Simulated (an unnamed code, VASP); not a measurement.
# WS2 (Tungstenite): VASP beside the unnamed code, part 2 of 2

Aim: how closely do two programs agree when they are given the same cell, functional and k mesh? The cell is taken from a series of runs on this material, whose earlier steps may have relaxed, scaled, displaced or heated it; both programs get it as it stands.

VASP 6.6.1 and the unnamed code.

So far: The structure; VASP: dielectric response, PBEsol.

### 3. The unnamed code: dielectric response, PBEsol

Level of this step: the unnamed code beside VASP: Kohn-Sham DFT, plane waves, PBEsol (unnamed code).

The unnamed code runs on its PAW soft_1 files.

The same cell, functional and mesh now go to the unnamed code, which takes its cutoff from its data sets.

The input, input.yaml:

```yaml
crystal:
  lattice:
    - [3.1149316714, 0.0, 0.0]
    - [-1.5574658357, 2.6976099585, 0.0]
    - [0.0, 0.0, 11.7784808861]
  atoms:
    - { symbol: W, position: [0.3333333333, 0.6666666667, 0.25] }
    - { symbol: W, position: [0.6666666667, 0.3333333333, 0.75] }
    - { symbol: S, position: [0.3333333333, 0.6666666667, 0.616509185] }
    - { symbol: S, position: [0.6666666667, 0.3333333333, 0.116509185] }
    - { symbol: S, position: [0.3333333333, 0.6666666667, 0.883490815] }
    - { symbol: S, position: [0.6666666667, 0.3333333333, 0.383490815] }
kpoints:
  mp_grid: { grid: [8, 8, 2] }
scf:
  occupations: { method: fixed }
hamiltonian:
  xc: pbesol
  pseudopotentials: { kind: paw, paw: { folder: soft_1 }, xc_functional: pbe }
dielectric: {}
```

The run is started by

```bash
$ dft run input.yaml --threads 4 --pin off --max-ram 8192MiB --backend cpu --events-out ev --progress --plain --runs-dir out
```

Numbers of over 12 decimals in the logs are rounded to 6 here.

The log of the run:

```text
Engine: dft, x86_64-unknown-linux-gnu
Pseudopotentials: kind: paw
Pseudopotential: W, paw, valence charge 14, recommended cutoff 420 eV (normal), soft_1/W.paw
Pseudopotential: S, paw, valence charge 6, recommended cutoff 420 eV (normal), soft_1/S.paw
Functional definition: PBEsol
  exchange = pbesol_x
  correlation = pbesol_c
Crystal: 6 atoms, lattice volume = 98.973 Å³
Basis set: ecut = 420 eV, 1923 PW (Γ), exchange–correlation on 48×48×160 points (8 copies of the dense FFT grid, shifted against one another)
Bands: 32, of which v1, the nominal top of the filled ones, is band 26 counted from 1 (25 counted from 0)
Symmetry: 24 space group operations
k-points: 42 of 128 (irreducible under 2 space group operations, time reversal used)
Non-local potential: W, projectors of the file, l = 0: 3, l = 1: 2, l = 2: 2, l = 3: 1
Non-local potential: S, projectors of the file, l = 0: 2, l = 1: 2, l = 2: 1
PAW form: soft (Blöchl's): semilocal exchange-correlation on the pseudo side does not see the compensation charge
PAW frozen core: W, regenerated for the run's functional, and the local potential with it (the file was generated under x = pbe(κ = 0.804, μ = 0.219515), c = pbe(β = 0.066725))
PAW frozen core: S, regenerated for the run's functional, and the local potential with it (the file was generated under x = pbe(κ = 0.804, μ = 0.219515), c = pbe(β = 0.066725))
PAW one-centre angular grid: W, 590 points (default); XC on 64 Gauss nodes
PAW one-centre angular grid: S, 110 points (default); XC on 64 Gauss nodes
Initial density: superposition of atomic densities (chi_scale 0.1, normalization cell, long waves kept (reshape's long-wave potential 0.03 eV rms))
Initial wavefunctions: pseudopotential atomic-orbital guess
Functional: x = pbesol(κ = 0.804, μ = 0.123457), c = pbesol(β = 0.046)
SCF iter   1: F=—  HF=-24061.089176 eV  |F-HF|=—  |Δ(HF+E_count)|=         —  Δρ=4.28e-2  dr2=3.55e0  ethr=3.10e-3  ⟨swp⟩=5.0  Hψ=6200  notcnv=0  defer=99
preconditioner: auto → Resta (q_TF=auto, 2.451 Å⁻¹)  ε∞=7.6  [insulator: Δε(μ)=0.743 eV  Ē_g=8.719 eV  n_scr=26 (ndim 8)  ℏωp=22.4 eV  f_vac=0.000  ε∞_Penn≈7.6]
SCF iter   2: F=—  HF=-24060.361871 eV  |F-HF|=—  |Δ(HF+E_count)|=   7.27e-1  Δρ=2.45e-2  dr2=9.70e-1  ethr=3.10e-3  ⟨swp⟩=2.6  Hψ=2140  notcnv=0  defer=148
SCF iter   3: F=—  HF=-24060.096643 eV  |F-HF|=—  |Δ(HF+E_count)|=   2.65e-1  Δρ=5.66e-3  dr2=6.37e-2  ethr=1.86e-3  ⟨swp⟩=2.7  Hψ=2143  notcnv=0  defer=146
SCF iter   4: F=—  HF=-24060.088648 eV  |F-HF|=—  |Δ(HF+E_count)|=   8.00e-3  Δρ=2.62e-3  dr2=8.14e-3  ethr=1.22e-4  ⟨swp⟩=2.8  Hψ=2056  notcnv=0  defer=168
SCF iter   5: F=—  HF=-24060.088806 eV  |F-HF|=—  |Δ(HF+E_count)|=   1.58e-4  Δρ=5.48e-4  dr2=1.10e-3  ethr=1.56e-5  ⟨swp⟩=2.2  Hψ=2089  notcnv=0  defer=168
SCF iter   6: F=—  HF=-24060.088908 eV  |F-HF|=—  |Δ(HF+E_count)|=   1.02e-4  Δρ=1.95e-4  dr2=5.37e-5  ethr=2.12e-6  ⟨swp⟩=2.0  Hψ=1929  notcnv=0  defer=166
SCF iter   7: F=—  HF=-24060.088928 eV  |F-HF|=—  |Δ(HF+E_count)|=   2.00e-5  Δρ=5.13e-5  dr2=4.10e-6  ethr=1.03e-7  ⟨swp⟩=2.0  Hψ=1926  notcnv=0  defer=138
SCF iter   8: F=—  HF=-24060.088929 eV  |F-HF|=—  |Δ(HF+E_count)|=   1.67e-6  Δρ=6.47e-6  dr2=4.67e-8  ethr=7.89e-9  ⟨swp⟩=2.0  Hψ=2036  notcnv=0  defer=93
SCF iter   9: F=—  HF=-24060.088930 eV  |F-HF|=—  |Δ(HF+E_count)|=   5.44e-8  Δρ=7.52e-7  dr2=4.96e-10  ethr=8.98e-11  ⟨swp⟩=2.2  Hψ=2166  notcnv=0  defer=92
SCF iter  10: F=-24060.088930 eV  HF=-24060.088930 eV  |F-HF|=1.09e-11  |Δ(HF+E_count)|=  5.20e-10  Δρ=2.09e-7  dr2=4.11e-11  ethr=1.00e-12  ⟨swp⟩=11.8  Hψ=6589  notcnv=0
SCF 1 converged in 10 iterations: F = -24060.088930 eV  dr2 = 4.11e-11
  greatest PAW one-centre occupation: 0.999 electrons in one spin orbital (limit 2), on the W atom at site 1 (counted from 0), in its partial waves of l = 0
NSCF: frozen V_eff on 2 k-points
DFPT response loops at Γ: preconditioner auto → Resta (q_TF=auto, 2.451 Å⁻¹)  ε∞=8.5 (no band partly filled); β = 1.00, the filter's whole step (`scf.mixing.beta` (0.50) is not read by the response loops at its default; to damp them type it under 1.00, their step now; it binds the ground state too); Broyden in place of MSR1
── the response to a field inside a basis, on 14×14×4 k-points: an SCF that follows is theirs, and a resumed run solves both again ──
Bands: 27, of which v1, the nominal top of the filled ones, is band 26 counted from 1 (25 counted from 0)
k-points: 112 of 784 (irreducible under 8 space group operations)
Initial density: handed on by an earlier stage of this run
Initial wavefunctions: pseudopotential atomic-orbital guess (no wavefunctions were taken with the density)
Eigensolver: Dense (112 Hₖ)
SCF iter   1: F=—  HF=-24060.040918 eV  |F-HF|=—  |Δ(HF+E_count)|=         —  Δρ=2.41e-4  dr2=1.21e-5  ethr=1.00e-1
preconditioner: auto → Resta (q_TF=auto, 2.451 Å⁻¹)  ε∞=9.2  [insulator: Δε(μ)=0.764 eV  Ē_g=7.831 eV  n_scr=26 (ndim 8)  ℏωp=22.4 eV  f_vac=0.002  ε∞_Penn≈9.2]
SCF iter   2: F=—  HF=-24060.040924 eV  |F-HF|=—  |Δ(HF+E_count)|=   5.74e-6  Δρ=1.31e-4  dr2=3.83e-6  ethr=2.32e-8
SCF iter   3: F=-24060.040926 eV  HF=-24060.040926 eV  |F-HF|=5.11e-8  |Δ(HF+E_count)|=   2.39e-6  Δρ=9.34e-6  dr2=9.72e-8  ethr=7.37e-9
SCF 1 converged in 3 iterations: F = -24060.040926 eV  dr2 = 9.72e-8
DFPT response loops at Γ: preconditioner auto → Resta (q_TF=auto, 2.451 Å⁻¹)  ε∞=8.9 (no band partly filled); β = 1.00, the filter's whole step (`scf.mixing.beta` (0.50) is not read by the response loops at its default; to damp them type it under 1.00, their step now; it binds the ground state too); Broyden in place of MSR1
SCF converged after 10 iterations
Free energy (F): -24060.088930 eV
Harris-Foulkes:  -24060.088930 eV  (|F-HF|=1.09e-11)
Internal energy: -24060.088930 eV  (E = F + TS)
E sigma→0 (E₀):  -24060.088930 eV
Fermi energy:    12.975867 eV
--- Per-component energies (eV) ---
  E_band       = -317.955007
  E_kinetic    = 1274.561851
  E_local      = -3031.805704  (includes V_loc(G=0)·N_el)
  E_nonlocal   = 94.006151
  E_hartree    = 1255.299667
  E_xc         = -887.798751
  E_vxc        = -797.857075  (∫ρ·V_xc dr)
  E_paw        = -19271.705540  (= ΣΔE_a)
  E_vpaw       = -367.459749  (= ΣTr[D̂ρ^β])
  E_aug_tail   = 0.000308  (compensation charges beyond the density's cutoff)
  E_ewald      = -3493.338425
  E_core_change = 0.691513  (= ΣΔE_core)
  E_smearing   = -0.000000  (= −TS)
  E_closure    = 0.000000  (closes the sum)
  Σ components = -24060.088930   (vs F -24060.088930, Δ=0.00e0)
--- Band table (eV; the first three rows and the last of 42) ---
  k-point 0: bands = [... 22 lower, 10.6929, 11.3796, 11.7101, 12.9759, 15.1815, 15.1815, 15.1989, 15.1989, ... 2 higher]
  k-point 1: bands = [... 22 lower, 10.6421, 10.6421, 12.6649, 12.6649, 15.1714, 15.1714, 15.1714, 15.1714, ... 2 higher]
  k-point 2: bands = [... 22 lower, 10.6140, 11.4320, 11.7291, 12.3354, 14.7665, 14.9183, 15.0346, 15.1813, ... 2 higher]
  k-point 41: bands = [... 22 lower, 10.1049, 10.1049, 11.5439, 11.5439, 14.5598, 14.5598, 15.4927, 15.4927, ... 2 higher]
--- Dielectric response (ions clamped): 3 representative field directions + reference, inside a basis on a mesh of 784 k-points (Σ response iterations 12) ---
  ε∞ (high-frequency dielectric tensor):
       14.576738     0.000000     0.000000
        0.000000    14.576738     0.000000
        0.000000     0.000000     7.976578
  Born effective charges Z* (e; rows j = field, columns β = displacement):
    site 0:
        -0.70335   -0.00000    0.00000
         0.00000   -0.70335    0.00000
        -0.00000    0.00000   -0.70496
    site 1:
        -0.70335   -0.00000    0.00000
         0.00000   -0.70335    0.00000
        -0.00000    0.00000   -0.70496
    site 2:
         0.35168    0.00000   -0.00000
         0.00000    0.35168   -0.00000
         0.00000   -0.00000    0.35248
    site 3:
         0.35168    0.00000    0.00000
        -0.00000    0.35168    0.00000
         0.00000    0.00000    0.35248
    site 4:
         0.35168    0.00000   -0.00000
        -0.00000    0.35168    0.00000
        -0.00000    0.00000    0.35248
    site 5:
         0.35168    0.00000   -0.00000
        -0.00000    0.35168   -0.00000
        -0.00000   -0.00000    0.35248
  Z* charge neutrality: 5.228e-3 e pre-enforcement
  solved inside a basis spanned on kpoints, on 14×14×4 k-points, its susceptibility summed on 20×20×6: ε∞ is read to err by 5.2e-2, Z* by 1.7e-2 e (field_mesh: kpoints solves on kpoints); Z* is corrected for what the basis lacks
```

The job ended after 2 min (4 threads of Intel Xeon at 2.50GHz (Skylake/Cascade Lake), shared host; peak memory 1.3 GiB).

### 4. Differences

Known differences besides the potentials themselves: fixed occupations in the unnamed code, narrow Gaussian smearing in VASP; VASP's response is taken on the typed mesh, the unnamed code refines its own for the field response alone; the data sets hold 52 valence electrons in the unnamed code (on its PAW soft_1 files) and 36 in VASP; the cutoff is 420 eV in the unnamed code and 520 eV in VASP; the unnamed code makes its cores anew for this functional, VASP keeps those of its PBE data sets. Total energies have different zeros and are not compared.

Both answers:

| quantity | unnamed code | VASP | difference |
| --- | --- | --- | --- |
| ε∞ xx | 14.58 | 14.43 | +0.99 % |
| ε∞ yy | 14.58 | 14.43 | +0.99 % |
| ε∞ zz | 7.98 | 8.04 | -0.74 % |

### 5. Outcome

```json
{
 "difference in ε∞ xx (dielectric response, PBEsol)": "0.99 %"
}
```

**Reading.** The difference in ε∞ xx is 0.99 % (dielectric response, PBEsol), within the 5 % picked in this series as the mark of a large difference. The data sets hold unlike numbers of valence electrons (52 in the unnamed code and 36 in VASP), so part of the differences may come from the potentials. Such differences can come from data sets, numerical settings and the points named under the comparisons, not from the functional's error against experiment.

[Lines on the potential files, build, host, timing and source positions are cut from VASP's logs without a mark.]

[Logs are printed without paths, hosts, clocks, repeated set-up lines and the standing remarks that a program may print on its own settings, such as how far it seeks lower states.]

[Hosts, paths, dates, database ids (printed as entryN), source tags and the programs' standing remarks are cut or masked in the printed files.]

[VASP runs that did not converge can be left out without a line of their own.]
